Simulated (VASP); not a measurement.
# LaSb2Au (P4/nmm) in VASP: single point with PBEsol

Aim: the single point of LaSb2Au with PBEsol.

Everything below comes from runs of VASP 6.6.1. Logs are shortened: lines on timing, memory, paths and dates and some standing lists are left out, and cuts for length are marked.

**1. The cell of the first run**

It takes space group P4/nmm (No. 129, tetragonal). Conventional cell: a = 4.461 Å, b = 4.461 Å, c = 10.491 Å, α = 90.00°, β = 90.00°, γ = 90.00°. Within 3.8 Å of Au (site symmetry -4m2) lie 4 Sb at 2.85 Å and 4 Au at 3.15 Å and 4 La at 3.42 Å. Sb (site symmetry 4mm) has 4 Au at 2.85 Å and 4 La at 3.26 Å within 3.8 Å. Within 4.2 Å of Sb (site symmetry -4m2) lie 8 Sb at 3.15 to 4.12 Å and 4 La at 3.47 Å. La (site symmetry 4mm) has 9 Sb at 3.26 to 4.37 Å and 4 Au at 3.42 Å and 4 La at 4.46 Å within 4.5 Å.

**2. Single point, PBEsol**

File INCAR:

```
PREC = Accurate
ENCUT = 540
EDIFF = 1E-6
ISMEAR = 0
SIGMA = 0.0209
LREAL = False
LASPH = True
NELM = 200
ALGO = Normal
ISIF = 2
LWAVE = False
LCHARG = False
GGA = PS
NBANDS = 70
GGA_COMPAT = False
LMAXMIX = 6
```

File KPOINTS:

```
regular mesh
0
Gamma
  4 4 2
```

File POSCAR:

```
LaSb2Au
1.0
    4.4608940000      0.0000000000      0.0000000000
    0.0000000000      4.4608940000      0.0000000000
    0.0000000000      0.0000000000     10.4905430000
Au Sb La
2 4 2
Direct
    0.7500000000      0.2500000000      0.0000000000
    0.2500000000      0.7500000000      0.0000000000
    0.2500000000      0.2500000000      0.1694000000
    0.7500000000      0.7500000000      0.8306000000
    0.7500000000      0.2500000000      0.5000000000
    0.2500000000      0.7500000000      0.5000000000
    0.2500000000      0.2500000000      0.7531500000
    0.7500000000      0.7500000000      0.2468500000
```

Potentials or basis: VASP PAW PBE potentials, release 64 (Au_sv_GW, Sb_d_GW, La).

Started as:

```
cat potpaw_PBE.64/Au_sv_GW/POTCAR potpaw_PBE.64/Sb_d_GW/POTCAR potpaw_PBE.64/La/POTCAR > POTCAR
mpirun -np 1 vasp_std > vasp.out
```

OUTCAR:

```text
PREC = Accurate
   ENCUT = 540
   EDIFF = 1E-6
   ISMEAR = 0
   LREAL = False
   LASPH = True
   NELM = 200
   ISIF = 2
   GGA = PS

 ion  position               nearest neighbor table
   1  0.750  0.250  0.000-   3 2.85   4 2.85   4 2.85   3 2.85   2 3.15   2 3.15   2 3.15   2 3.15
                             7 3.42   8 3.42   7 3.42   8 3.42
   2  0.250  0.750  0.000-   3 2.85   4 2.85   3 2.85   4 2.85   1 3.15   1 3.15   1 3.15   1 3.15
                             7 3.42   8 3.42   8 3.42   7 3.42
   3  0.250  0.250  0.169-   1 2.85   2 2.85   2 2.85   1 2.85   8 3.26   8 3.26   8 3.26   8 3.26

   4  0.750  0.750  0.831-   1 2.85   2 2.85   1 2.85   2 2.85   7 3.26   7 3.26   7 3.26   7 3.26

   5  0.750  0.250  0.500-   6 3.15   6 3.15   6 3.15   6 3.15   8 3.47   8 3.47   7 3.47   7 3.47

   6  0.250  0.750  0.500-   5 3.15   5 3.15   5 3.15   5 3.15   7 3.47   8 3.47   8 3.47   7 3.47

   7  0.250  0.250  0.753-   4 3.26   4 3.26   4 3.26   4 3.26   2 3.42   1 3.42   1 3.42   2 3.42
                             5 3.47   6 3.47   5 3.47   6 3.47
   8  0.750  0.750  0.247-   3 3.26   3 3.26   3 3.26   3 3.26   2 3.42   2 3.42   1 3.42   1 3.42
                             5 3.47   6 3.47   6 3.47   5 3.47

  LATTYP: Found a simple tetragonal cell.
 ALAT       =     4.4608940000
 C/A-ratio  =     2.3516682979

  Lattice vectors:

 A1 = (   4.4608940000,   0.0000000000,   0.0000000000)
 A2 = (   0.0000000000,   4.4608940000,   0.0000000000)
 A3 = (   0.0000000000,   0.0000000000,  10.4905430000)

Analysis of symmetry for initial positions (statically):
=====================================================================
 Subroutine PRICEL returns:
 Original cell was already a primitive cell.

 Routine SETGRP: Setting up the symmetry group for a
 simple tetragonal supercell.

 Subroutine GETGRP returns: Found 16 space group operations
 (whereof  4 operations were pure point group operations)
 out of a pool of 16 trial point group operations.

The static configuration has the point symmetry C_2h.
 The point group associated with its full space group is D_4h.

Analysis of symmetry for dynamics (positions and initial velocities):
=====================================================================
 Subroutine PRICEL returns:
 Original cell was already a primitive cell.

 Routine SETGRP: Setting up the symmetry group for a
 simple tetragonal supercell.

 Subroutine GETGRP returns: Found 16 space group operations
 (whereof  4 operations were pure point group operations)
 out of a pool of 16 trial point group operations.

The dynamic configuration has the point symmetry C_2h.
 The point group associated with its full space group is D_4h.

 Subroutine INISYM returns: Found 16 space group operations
 (whereof  4 operations are pure point group operations),
 and found     1 'primitive' translations

----------------------------------------------------------------------------------------

                                     Primitive cell

  volume of cell :     208.7574

  direct lattice vectors                    reciprocal lattice vectors
     4.460894000  0.000000000  0.000000000     0.224170312  0.000000000  0.000000000
     0.000000000  4.460894000  0.000000000     0.000000000  0.224170312  0.000000000
     0.000000000  0.000000000 10.490543000     0.000000000  0.000000000  0.095323950

  length of vectors
     4.460894000  4.460894000 10.490543000     0.224170312  0.224170312  0.095323950

  position of ions in fractional coordinates (direct lattice)
     0.750000000  0.250000000  0.000000000
     0.250000000  0.750000000  0.000000000
     0.250000000  0.250000000  0.169400000
     0.750000000  0.750000000  0.830600000
     0.750000000  0.250000000  0.500000000
     0.250000000  0.750000000  0.500000000
     0.250000000  0.250000000  0.753150000
     0.750000000  0.750000000  0.246850000

  ion indices of the primitive-cell ions
   primitive index   ion index
                 1           1
                 2           2
                 3           3
                 4           4
                 5           5
                 6           6
                 7           7
                 8           8

----------------------------------------------------------------------------------------

 KPOINTS: regular mesh

Automatic generation of k-mesh.
 Grid dimensions read from file:
 generate k-points for:    4    4    2

 Generating k-lattice:

  Cartesian coordinates                     Fractional coordinates (reciprocal lattice)
     0.056042578  0.000000000  0.000000000     0.250000000  0.000000000  0.000000000
     0.000000000  0.056042578  0.000000000     0.000000000  0.250000000  0.000000000
     0.000000000  0.000000000  0.047661975     0.000000000  0.000000000  0.500000000

  Length of vectors
     0.056042578  0.056042578  0.047661975

  Shift w.r.t. Gamma in fractional coordinates (k-lattice)
     0.000000000  0.000000000  0.000000000

 Subroutine IBZKPT returns following result:
 ===========================================

 Found     12 irreducible k-points:

 Following reciprocal coordinates:
            Coordinates               Weight
  0.000000  0.000000  0.000000      1.000000
  0.250000  0.000000  0.000000      4.000000
  0.500000  0.000000  0.000000      2.000000
  0.250000  0.250000  0.000000      4.000000
  0.500000  0.250000  0.000000      4.000000
  0.500000  0.500000  0.000000      1.000000
  0.000000  0.000000  0.500000      1.000000
  0.250000  0.000000  0.500000      4.000000
  0.500000  0.000000  0.500000      2.000000
  0.250000  0.250000  0.500000      4.000000
  0.500000  0.250000  0.500000      4.000000
  0.500000  0.500000  0.500000      1.000000
   k-points           NKPTS =     12   k-points in BZ     NKDIM =     12   number of bands    NBANDS=     70
   number of dos      NEDOS =    301   number of ions     NIONS =      8
   total plane-waves  NPLWV = 103680
   dimension x,y,z NGX =    36 NGY =   36 NGZ =   80
   dimension x,y,z NGXF=    72 NGYF=   72 NGZF=  160
   ions per type =               2   4   2
   NGX,Y,Z   is equivalent  to a cutoff of  13.42, 13.42, 12.68 a.u.
   NGXF,Y,Z  is equivalent  to a cutoff of  26.83, 26.83, 25.36 a.u.
 SYSTEM =  unknown system
   PREC   = accura    normal or accurate (medium, high low for compatibility)
   ISTART =      0    job   : 0-new  1-cont  2-samecut
   ICHARG =      2    charge: 1-file 2-atom 10-const
   ISPIN  =      1    spin polarized calculation?
   LNONCOLLINEAR =      F non collinear calculations
   LSORBIT =      F    spin-orbit coupling
   LASPH  =      T    aspherical Exc in radial PAW
   ENCUT  =  540.0 eV  39.69 Ry    6.30 a.u.   8.45  8.45 19.88*2*pi/ulx,y,z
   NELM   =    200;   NELMIN=  2; NELMDL= -5     # of ELM steps
   EDIFF  = 0.1E-05   stopping-criterion for ELM
   LREAL  =      F    real-space projection
   EDIFFG = 0.1E-04   stopping-criterion for IOM
   NSW    =      0    number of steps for IOM
   IBRION =     -1    ionic relax: 0-MD 1-quasi-New 2-CG
   NFREE  =      0    steps in history (QN), initial steepest desc. (CG)
   ISIF   =      2    stress and relaxation
   ISYM   =      2    0-nonsym 1-usesym 2-fastsym
   POTIM  = 0.5000    time-step for ionic-motion
   TEBEG  =    0.0;   TEEND  =   0.0 temperature during run
   PSTRESS=    0.0 pullay stress
   NELECT =     120.0000    total number of electrons
   NUPDOWN=      -1.0000    fix difference up-down
   EMIN   =  10.00;   EMAX   =-10.00  energy-range for DOS
   EFERMI =   0.00;   METHOD = LEGACY
   ISMEAR =     0;   SIGMA  =   0.02  broadening in eV -4-tet -1-fermi 0-gaus
   EFERMI_NEDOS =   21; number of points for ismear=-14 and -15
   IALGO  =     38    algorithm
   IMIX   =      4    mixing-type and parameters
     AMIX     =   0.40;   BMIX     =  1.00
     AMIX_MAG =   1.60;   BMIX_MAG =  1.00
  volume/ion in A,a.u.               =      26.09       176.10
  Fermi-wavevector in a.u.,A,eV,Ry     =   1.361198  2.572291 25.209693  1.852860
  Thomas-Fermi vector in A             =   2.487795
   LORBIT       =      0    0 simple, 1 ext, 2 COOP (PROOUT), +10 PAW based schemes
   GGA     = PS    functional components
   LHFCALC =     F    Hartree Fock is set to
   AEXX    =    0.0000 exact exchange contribution
   IVDW    =     0    specifies the selected vdW correction
   LEPSILON=     F    determine dielectric tensor
   LRPA    =     F    only Hartree local field effects (RPA)
 non-spin polarized calculation
 Gauss-broadening in eV      SIGMA  =   0.02
  energy-cutoff  :      540.00
  volume of cell :      208.76
 maximum number of plane-waves:      5960
 NGX is ok and might be reduce to    36
   NGX = 17   NGY = 17   NGZ = 39

 number of electron     119.9999966 magnetization

 Free energy of the ion-electron system (eV)
  ---------------------------------------------------
  ext. energy  EPLUGINS =         0.00000000
  ---------------------------------------------------
  free energy    TOTEN  =       -42.10103732 eV

  energy without entropy =      -42.09971755  energy(sigma->0) =      -42.10037744

 E-fermi :   7.0122     XC(G=0): -10.9460

 val. band max:        7.0014345721   @ k =   0.2500   0.0000   0.0000
 cond. band min:       7.0429836457   @ k =   0.0000   0.0000   0.0000
 fundamental gap:      0.0415490736
 Fermi energy:         7.0122397499

 k-point     1 :       0.0000    0.0000    0.0000
  band No.  band energies     occupation
      1     -98.8497      2.00000
      2     -98.8479      2.00000
      3     -50.1659      2.00000
      4     -50.1595      2.00000
      5     -50.1123      2.00000
      6     -50.1123      2.00000
[... 62 lines left out ...]
     69       9.3034      0.00000
     70       9.3806      0.00000

 k-point     2 :       0.2500    0.0000    0.0000
  band No.  band energies     occupation
      1     -98.8494      2.00000
      2     -98.8481      2.00000
      3     -50.1649      2.00000
      4     -50.1604      2.00000
      5     -50.1073      2.00000
      6     -50.1072      2.00000
[... 62 lines left out ...]
     69       9.4339      0.00000
     70       9.4902      0.00000

 k-point     3 :       0.5000    0.0000    0.0000
  band No.  band energies     occupation
      1     -98.8488      2.00000
      2     -98.8488      2.00000
      3     -50.1626      2.00000
      4     -50.1626      2.00000
      5     -50.0948      2.00000
      6     -50.0948      2.00000
[... 646 lines left out ...]
     69       9.3952      0.00000
     70       9.4115      0.00000

 k-point    12 :       0.5000    0.5000    0.5000
  band No.  band energies     occupation
      1     -98.8488      2.00000
      2     -98.8488      2.00000
      3     -50.1627      2.00000
      4     -50.1627      2.00000
      5     -50.1157      2.00000
      6     -50.1157      2.00000
[... 62 lines left out ...]
     69       9.4338      0.00000
     70       9.4672      0.00000

------------------------ aborting loop because EDIFF is reached ----------------------------------------

  FORCE on cell =-STRESS in cart. coord.  units (eV):
  Direction    XX          YY          ZZ          XY          YZ          ZX
  --------------------------------------------------------------------------------------
  -------------------------------------------------------------------------------------
  Total       -2.6742622     -2.6742622     -3.5620341      0.0000000     -0.0000000      0.0000000
  in kB      -20.5245097    -20.5245097    -27.3380085      0.0000000     -0.0000000      0.0000000
  external PRESSURE =     -22.7956760 kB  Pullay stress =       0.0000000 kB

 VOLUME and BASIS-vectors are now :
 -----------------------------------------------------------------------------
  energy-cutoff  :      540.00
  volume of cell :      208.76
      direct lattice vectors                 reciprocal lattice vectors
     4.460894000  0.000000000  0.000000000     0.224170312  0.000000000  0.000000000
     0.000000000  4.460894000  0.000000000     0.000000000  0.224170312  0.000000000
     0.000000000  0.000000000 10.490543000     0.000000000  0.000000000  0.095323950

 POSITION                                       TOTAL-FORCE (eV/Angst)
 -----------------------------------------------------------------------------------
      3.34567      1.11522      0.00000         0.000000      0.000000     -0.000000
      1.11522      3.34567      0.00000        -0.000000     -0.000000     -0.000000
      1.11522      1.11522      1.77710        -0.000000     -0.000000     -0.036778
      3.34567      3.34567      8.71345         0.000000      0.000000      0.036778
      3.34567      1.11522      5.24527        -0.000000      0.000000     -0.000000
      1.11522      3.34567      5.24527         0.000000     -0.000000      0.000000
      1.11522      1.11522      7.90095        -0.000000     -0.000000     -0.387071
      3.34567      3.34567      2.58959         0.000000      0.000000      0.387071
 -----------------------------------------------------------------------------------
    total drift:                                0.000000      0.000000      0.000000

  FREE ENERGIE OF THE ION-ELECTRON SYSTEM (eV)
  ---------------------------------------------------
  free  energy   TOTEN  =       -42.1010373241 eV

  energy  without entropy=      -42.0997175488  energy(sigma->0) =      -42.10037744
```

It took 16 min on 1 thread of Intel Xeon Platinum 8375C at 2.90GHz (Ice Lake), shared host; peak memory 0.43 GiB.

What came out:

```yaml
Free_energy: -42.1010 eV
Pressure: -2.3 GPa
Largest_force: 0.387 eV/Å
Band_gap_on_the_k_mesh: zero (bands 60 and 61 overlap by 0.78 eV)
```

Forces in eV/Å, atoms in the order of the input:
```
Au   0.000  0.000  0.000
Au   0.000  0.000  0.000
Sb   0.000  0.000 -0.037
Sb   0.000  0.000  0.037
Sb   0.000  0.000  0.000
Sb   0.000  0.000  0.000
La   0.000  0.000 -0.387
La   0.000  0.000  0.387
```

Caveat: the PAW data sets were made with another functional, which shifts forces and pressure a little; spin-orbit coupling is left out, which moves the levels of the heavy elements.

The gap in the log of VASP goes by the Fermi energy; the results here count the filled bands.